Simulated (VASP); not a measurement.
# CdSe (Cadmoselite): structure and properties in VASP, part 2 of 7

Aim: relax CdSe (Cadmoselite) with PBE + D3(BJ), compute its properties on that cell and hold them against experiment. The start is a cell from a database of measured crystal structures.

VASP 6.6.1, plane waves and PAW; the level of theory is named at each step.

So far, gap on the k-mesh (eV): step 2 (full relaxation (PBE + D3(BJ))) 0.631. The relaxed cell has a = 4.320, c = 7.055 Å (conventional setting).

## Step 3: Second relaxation

Level of this step: PBE with D3(BJ); plane waves and PAW (Cd, Se) (VASP).

A relaxation keeps the plane waves of the cell it began with, so it is repeated from the new cell, on a basis made for it.

Input file INCAR:

```
SYSTEM = CdSe
PREC = Accurate
ENCUT = 400
EDIFF = 1E-06
NELM = 100
ISMEAR = 0
SIGMA = 0.05
LREAL = .FALSE.
ALGO = Normal
GGA = PE
IVDW = 12
NBANDS = 24
LORBIT = 11
LWAVE = .FALSE.
LCHARG = .FALSE.
KPAR = 4
IBRION = 2
NSW = 60
ISIF = 3
EDIFFG = -0.01
```

Input file POSCAR:

```
CdSe
1.0
    4.3202552072      0.0000000000      0.0000000000
   -2.1601276036      3.7414507603      0.0000000000
    0.0000000000      0.0000000000      7.0548154765
Cd Se
2 2
Direct
    0.3333333333      0.6666666667      0.0007434535
    0.6666666667      0.3333333333      0.5007434535
    0.3333333333      0.6666666667      0.3760465465
    0.6666666667      0.3333333333      0.8760465465
```

Input file KPOINTS:

```
Automatic mesh
0
Gamma
6 6 3
0 0 0
```

PAW data sets: Cd and Se (PBE family, release 64).

On the command line:

```bash
mpirun -np 4 vasp_std
```

Log:

```text
[... set-up lines as in an earlier step ...]
 entering main loop
       N       E                     dE             d eps       ncg     rms          rms(c)
DAV:   1     0.208616016444E+03    0.20862E+03   -0.14990E+04   672   0.110E+03
DAV:   2    -0.181660045936E+01   -0.21043E+03   -0.20535E+03   776   0.299E+02
DAV:   3    -0.116339707080E+02   -0.98174E+01   -0.97946E+01   824   0.669E+01
DAV:   4    -0.117014725152E+02   -0.67502E-01   -0.67490E-01   760   0.525E+00
DAV:   5    -0.117019993685E+02   -0.52685E-03   -0.52682E-03   840   0.425E-01    0.862E+00
DAV:   6    -0.109769343554E+02    0.72507E+00   -0.14705E+00   824   0.117E+01    0.680E+00
DAV:   7    -0.109428044829E+02    0.34130E-01   -0.57238E-01   784   0.395E+00    0.258E+00
DAV:   8    -0.109410022805E+02    0.18022E-02   -0.59634E-02   712   0.253E+00    0.375E-01
DAV:   9    -0.109410296165E+02   -0.27336E-04   -0.80541E-03   800   0.107E+00    0.108E-01
DAV:  10    -0.109411805856E+02   -0.15097E-03   -0.90982E-04   728   0.337E-01    0.732E-02
DAV:  11    -0.109412751814E+02   -0.94596E-04   -0.21309E-04   720   0.889E-02    0.210E-02
DAV:  12    -0.109412670855E+02    0.80959E-05   -0.65933E-05   880   0.860E-02    0.927E-03
DAV:  13    -0.109412686697E+02   -0.15842E-05   -0.12770E-05   720   0.325E-02    0.518E-03
DAV:  14    -0.109412687950E+02   -0.12525E-06   -0.90321E-07   560   0.511E-03
   1 F= -.12196646E+02 E0= -.12196646E+02  d E =-.121966E+02
 curvature:   0.00 expect dE= 0.000E+00 dE for cont linesearch  0.000E+00
 trial: gam= 0.00000 g(F)=  0.260E-05 g(S)=  0.278E-04 ort = 0.000E+00 (trialstep = 0.100E+01)
 search vector abs. value=  0.304E-04
 bond charge predicted
       N       E                     dE             d eps       ncg     rms          rms(c)
DAV:   1    -0.109421409712E+02   -0.87230E-03   -0.57593E-03   688   0.595E-01    0.841E-02
DAV:   2    -0.109420295233E+02    0.11145E-03   -0.32064E-04   792   0.200E-01    0.331E-02
DAV:   3    -0.109420065362E+02    0.22987E-04   -0.35147E-05   792   0.451E-02    0.243E-02
DAV:   4    -0.109419985032E+02    0.80330E-05   -0.98392E-06   808   0.239E-02    0.442E-03
DAV:   5    -0.109419980841E+02    0.41916E-06   -0.16646E-06   400   0.134E-02
   2 F= -.12196661E+02 E0= -.12196661E+02  d E =-.150919E-04
 trial-energy change:   -0.000015  1 .order   -0.000013   -0.000030    0.000005
 step:   0.8699(harm=  0.8699)  dis= 0.00015  next Energy=   -12.196659 (dE=-0.132E-04)
 reached required accuracy - stopping structural energy minimisation
```

The job ended after 12 s (4 MPI ranks of AMD EPYC 7R43, shared host; peak memory 0.66 GiB).

Parts of OUTCAR (step 3):

```text
  LATTYP: Found a hexagonal cell.
 ALAT       =     4.3202552072
 C/A-ratio  =     1.6329626696

 Found     14 irreducible k-points:

   ENCUT  =  400.0 eV  29.40 Ry    5.42 a.u.   7.05  7.05 11.50*2*pi/ulx,y,z

   NELECT =      36.0000    total number of electrons

 Edisp (eV)   -1.25538

 E-fermi :   1.0742

 k-point     1 :       0.0000    0.0000    0.0000
  band No.  band energies     occupation
    ...
     14       0.0979      2.00000
     15       0.0979      2.00000
     16       0.7890      2.00000
     17       0.8422      2.00000
     18       0.8422      2.00000
     19       1.4714      0.00000
     20       3.0367      0.00000
     21       6.7003      0.00000
     22       6.7003      0.00000
     23       6.9657      0.00000
    ...

 k-point     2 :       0.1667   -0.0000    0.0000
  band No.  band energies     occupation
    ...
     14      -0.9253      2.00000
     15      -0.5521      2.00000
     16      -0.2141      2.00000
     17       0.5878      2.00000
     18       0.6537      2.00000
     19       2.7902      0.00000
     20       3.9800      0.00000
     21       6.0838      0.00000
     22       7.0568      0.00000
     23       7.0577      0.00000
    ...

 Edisp (eV)   -1.25466

  Total      -0.00612    -0.00612    -0.00531     0.00000     0.00000     0.00000
  in kB      -0.08593    -0.08593    -0.07458     0.00000     0.00000     0.00000
  external pressure =       -0.08 kB  Pullay stress =        0.00 kB

  energy-cutoff  :      400.00
  volume of cell :      114.09
      direct lattice vectors                 reciprocal lattice vectors
     4.320088414  0.000000000  0.000000000     0.231476744  0.133643160  0.000000000
    -2.160044207  3.741306313  0.000000000     0.000000000  0.267286321  0.000000000
     0.000000000  0.000000000  7.058882939     0.000000000  0.000000000  0.141665474

 POSITION                                       TOTAL-FORCE (eV/Angst)
 -----------------------------------------------------------------------------------
     -0.00000      2.49420      0.00507        -0.000000      0.000000      0.002764
      2.16004      1.24710      3.53451         0.000000     -0.000000      0.002764
     -0.00000      2.49420      2.65465         0.000000      0.000000     -0.002764
      2.16004      1.24710      6.18409        -0.000000     -0.000000     -0.002764
 -----------------------------------------------------------------------------------
    total drift:                               -0.000000      0.000000     -0.000506

  FREE ENERGIE OF THE ION-ELECTRON SYSTEM (eV)
  ---------------------------------------------------
  free  energy   TOTEN  =       -12.1966610759 eV

  energy  without entropy=      -12.1966610759  energy(sigma->0) =      -12.19666108

 total charge
# of ion       s       p       d       tot
------------------------------------------
    1        0.441   0.307   9.552  10.300
    2        0.441   0.307   9.552  10.300
    3        1.443   2.393   0.021   3.857
    4        1.443   2.393   0.021   3.857
--------------------------------------------------
tot          3.770   5.399  19.146  28.314

[... 5 parts as in an earlier step ...]

[... 7 further parts left out ...]
```

Little changed from the start: no atom moved by 0.005 Å and no cell edge by 0.1 %.

Numbers from this step:

```yaml
free_energy_toten: -12.20 eV
fermi_energy: 1.074 eV
pressure: -0.008215 GPa
scf_cycles_over_all_ionic_steps: 19
gap_on_the_k_mesh: 0.6292 eV
least_direct_gap_on_the_k_mesh: 0.6292 eV
```

It ends with a largest force of 0.003 eV/Å and a pressure of -0.01 GPa. The volume moved by only 0.05 %, so the volume is settled.

## Step 4: Single point with fields (PBE + D3(BJ))

A single point on the relaxed cell gives a clean self-consistent state, with density, ELF and potential written out.

INCAR: that of step 3 with these lines changed.

```diff
@@ -14,7 +14,5 @@
 LWAVE = .FALSE.
-LCHARG = .FALSE.
-KPAR = 4
-IBRION = 2
-NSW = 60
-ISIF = 3
-EDIFFG = -0.01
+LCHARG = .TRUE.
+ISIF = 2
+LELF = .TRUE.
+LVHAR = .TRUE.
```

Input file POSCAR:

```
CdSe
1.0
    4.3200884141      0.0000000000      0.0000000000
   -2.1600442071      3.7413063133      0.0000000000
    0.0000000000      0.0000000000      7.0588829386
Cd Se
2 2
Direct
    0.3333333333      0.6666666667      0.0007183513
    0.6666666667      0.3333333333      0.5007183513
    0.3333333333      0.6666666667      0.3760716487
    0.6666666667      0.3333333333      0.8760716487
```

KPOINTS is that of step 3.

On the command line:

```bash
mpirun -np 4 vasp_std
```

Log:

```text
[banner, memory and clock lines left out]
running    4 mpi-ranks, on    1 nodes
 distrk:  each k-point on    4 cores,    1 groups
 distr:  one band on    1 cores,    4 groups

 POSCAR found type information on POSCAR CdSe
 POSCAR found :  2 types and       4 ions
 LDA part: xc-table for (Slater+PW92), standard interpolation
 POSCAR, INCAR and KPOINTS ok, starting setup
 FFT: planning ... GRIDC
 FFT: planning ... GRID_SOFT
 FFT: planning ... GRID
 WAVECAR not read
 entering main loop
       N       E                     dE             d eps       ncg     rms          rms(c)
DAV:   1     0.206702979429E+03    0.20670E+03   -0.15077E+04   672   0.110E+03
DAV:   2    -0.222940170981E+01   -0.20893E+03   -0.20479E+03   776   0.298E+02
DAV:   3    -0.116418243255E+02   -0.94124E+01   -0.93886E+01   800   0.659E+01
DAV:   4    -0.117024689098E+02   -0.60645E-01   -0.60630E-01   768   0.507E+00
DAV:   5    -0.117029375292E+02   -0.46862E-03   -0.46861E-03   832   0.404E-01    0.861E+00
DAV:   6    -0.109776793723E+02    0.72526E+00   -0.14706E+00   824   0.117E+01    0.679E+00
DAV:   7    -0.109435841542E+02    0.34095E-01   -0.57211E-01   776   0.395E+00    0.258E+00
DAV:   8    -0.109417954074E+02    0.17887E-02   -0.59580E-02   728   0.253E+00    0.374E-01
DAV:   9    -0.109418184712E+02   -0.23064E-04   -0.80300E-03   776   0.107E+00    0.108E-01
DAV:  10    -0.109419701791E+02   -0.15171E-03   -0.91132E-04   760   0.337E-01    0.731E-02
DAV:  11    -0.109420648117E+02   -0.94633E-04   -0.21315E-04   728   0.890E-02    0.205E-02
DAV:  12    -0.109420563181E+02    0.84936E-05   -0.66070E-05   872   0.861E-02    0.913E-03
DAV:  13    -0.109420579947E+02   -0.16767E-05   -0.12443E-05   728   0.316E-02    0.517E-03
DAV:  14    -0.109420581157E+02   -0.12091E-06   -0.84752E-07   560   0.497E-03
   1 F= -.12196721E+02 E0= -.12196721E+02  d E =-.231234E-12
```

Wall time 8.4 s (4 MPI ranks); peak memory 0.44 GiB.

OUTCAR, selected parts (step 4):

```text
  LATTYP: Found a hexagonal cell.
 ALAT       =     4.3200884141
 C/A-ratio  =     1.6339672391

 Found     14 irreducible k-points:

   ENCUT  =  400.0 eV  29.40 Ry    5.42 a.u.   7.04  7.04 11.51*2*pi/ulx,y,z

   NELECT =      36.0000    total number of electrons

 E-fermi :   1.0741

 k-point     1 :       0.0000    0.0000    0.0000
  band No.  band energies     occupation
    ...
     14       0.0978      2.00000
     15       0.0978      2.00000
     16       0.7889      2.00000
     17       0.8421      2.00000
     18       0.8421      2.00000
     19       1.4714      0.00000
     20       3.0367      0.00000
     21       6.7003      0.00000
     22       6.7003      0.00000
     23       6.9657      0.00000
    ...

 k-point     2 :       0.1667    0.0000    0.0000
  band No.  band energies     occupation
    ...
     14      -0.9253      2.00000
     15      -0.5522      2.00000
     16      -0.2142      2.00000
     17       0.5878      2.00000
     18       0.6536      2.00000
     19       2.7901      0.00000
     20       3.9800      0.00000
     21       6.0837      0.00000
     22       7.0567      0.00000
     23       7.0577      0.00000
    ...

 Edisp (eV)   -1.25466

  Total      -0.00496    -0.00496    -0.00251     0.00000    -0.00000     0.00000
  in kB      -0.06959    -0.06959    -0.03525     0.00000    -0.00000     0.00000
  external pressure =       -0.06 kB  Pullay stress =        0.00 kB

 POSITION                                       TOTAL-FORCE (eV/Angst)
 -----------------------------------------------------------------------------------
     -0.00000      2.49420      0.00507         0.000000     -0.000000      0.002724
      2.16004      1.24710      3.53451        -0.000000     -0.000000      0.002724
     -0.00000      2.49420      2.65465        -0.000000      0.000000     -0.002724
      2.16004      1.24710      6.18409        -0.000000      0.000000     -0.002724
 -----------------------------------------------------------------------------------
    total drift:                               -0.000000      0.000000     -0.000859

  FREE ENERGIE OF THE ION-ELECTRON SYSTEM (eV)
  ---------------------------------------------------
  free  energy   TOTEN  =       -12.1967211075 eV

  energy  without entropy=      -12.1967211075  energy(sigma->0) =      -12.19672111

[... 7 parts as in an earlier step ...]

[... 6 further parts left out ...]
```

Numbers from this step:

* SCF cycles: 14
* pressure: -0.005814 GPa
* gap on the k-mesh: 0.6293 eV
* least direct gap on the k-mesh: 0.6293 eV

Valence electrons inside each PAW sphere by angular momentum. Sphere charges, by row:

| atom | s (e) | p (e) | d (e) | tot (e) |
| --- | --- | --- | --- | --- |
| Cd1 | 0.441 | 0.307 | 9.552 | 10.3 |
| Cd2 | 0.441 | 0.307 | 9.552 | 10.3 |
| Se3 | 1.443 | 2.393 | 0.021 | 3.857 |
| Se4 | 1.443 | 2.393 | 0.021 | 3.857 |

ELF in the ac plane at fractional y = 0.333, with atoms of Cd and Se within 0.2 Å of it. It is the smooth field of the valence electrons, not physical close to the nuclei.

Ten even steps from '0' (0.00) to '9' (0.85), each cell a mean:
```
31112589999997
42113799878998
42113799756998
41013799878998
31012689999997
20001468999975
10000234555432
00000112222221
11111122222221
12222222100222
24543221000122
46764222000122
57876322211222
67886422333223
67776421222123
46665321111112
34443210000001
12221000000000
11111000000000
11111112344321
11221246777642
22222368999974
```
Columns run along a (4.3 Å), rows up along c (7.1 Å). Atoms in or near the plane, at fractional coordinates: Cd at (0.67, 0.50), Se at (0.67, 0.88).

Electrostatic potential energy in the ac plane at fractional y = 0.333, with atoms of Cd and Se within 0.2 Å of it. With pseudopotentials it is smooth inside the atoms' cores, unlike the true potential.

Ten even steps from '0' (-42 eV) to '9' (4 eV), each cell a mean:
```
99899985100489
99999971010068
99999970052058
99999982000169
99999986201589
99999998777899
99999999888999
99999998777899
99999987666789
99999976666678
99999876666678
99999876666678
99999986666678
99999998777789
99999999888999
99999999999999
99999999999999
99999999999999
99999999999999
99999999999999
99999999999999
99889998767899
```
Columns run along a (4.3 Å; values clipped at the 3rd and 97th percentile), rows up along c (7.1 Å). Atoms in or near the plane, at fractional coordinates: Cd at (0.67, 0.50), Se at (0.67, 0.88).

Valence density in the ac plane at fractional y = 0.333, with atoms of Cd and Se within 0.2 Å of it. It is the smooth field of the valence electrons, not physical close to the nuclei.

Ten steps, logarithmic in the rise over the least value, from '_' (-0.1 e/Å³) to '@' (8.9 e/Å³), each cell a mean:
```
--::::::::--====++++++++==--
--::::::::--==++==--==++==--
::::::::::--==++==__--++==--
::::::::::--==++======++==--
::::..::::::--==++++++====--
::......::::----========--::
::........::::----==----::::
::........::::--======--::::
::::..::::::--==**##**++--::
::::::::::::==**%%@@%%##==--
::::::::::--==##@@@@@@%%++--
------------==##%%@@@@##++--
--------------++######**==--
----------------==++====----
::------::::::::::----::::::
::::::::::::::::::::::::::::
::::::::::::::............::
::::::::::::................
::::::::::::..............::
::::::::::::::::::::::::::::
::::::::::::::::--------::::
::::--::::::----========----
```
Columns run along a (4.3 Å), rows up along c (7.1 Å). Atoms in or near the plane, at fractional coordinates: Cd at (0.67, 0.50), Se at (0.67, 0.88).

In this run the pressure is -0.01 GPa, small enough to go on.

(Part 2 of 7 ends here.)

[Lines on the potential files, build, host, timing and source positions are cut from VASP's logs without a mark.]

[Logs are printed without paths, hosts, clocks, repeated set-up lines and the standing remarks that a program may print on its own settings, such as how far it seeks lower states.]

[Hosts, paths, dates, database ids (printed as entryN), source tags and the programs' standing remarks are cut or masked in the printed files.]

[A measured line is paired with the nearest computed mode of its activity, which favours agreement.]

[In band tables of VASP the shares of atoms and orbitals are scaled to a sum of 1 inside the atoms' spheres.]
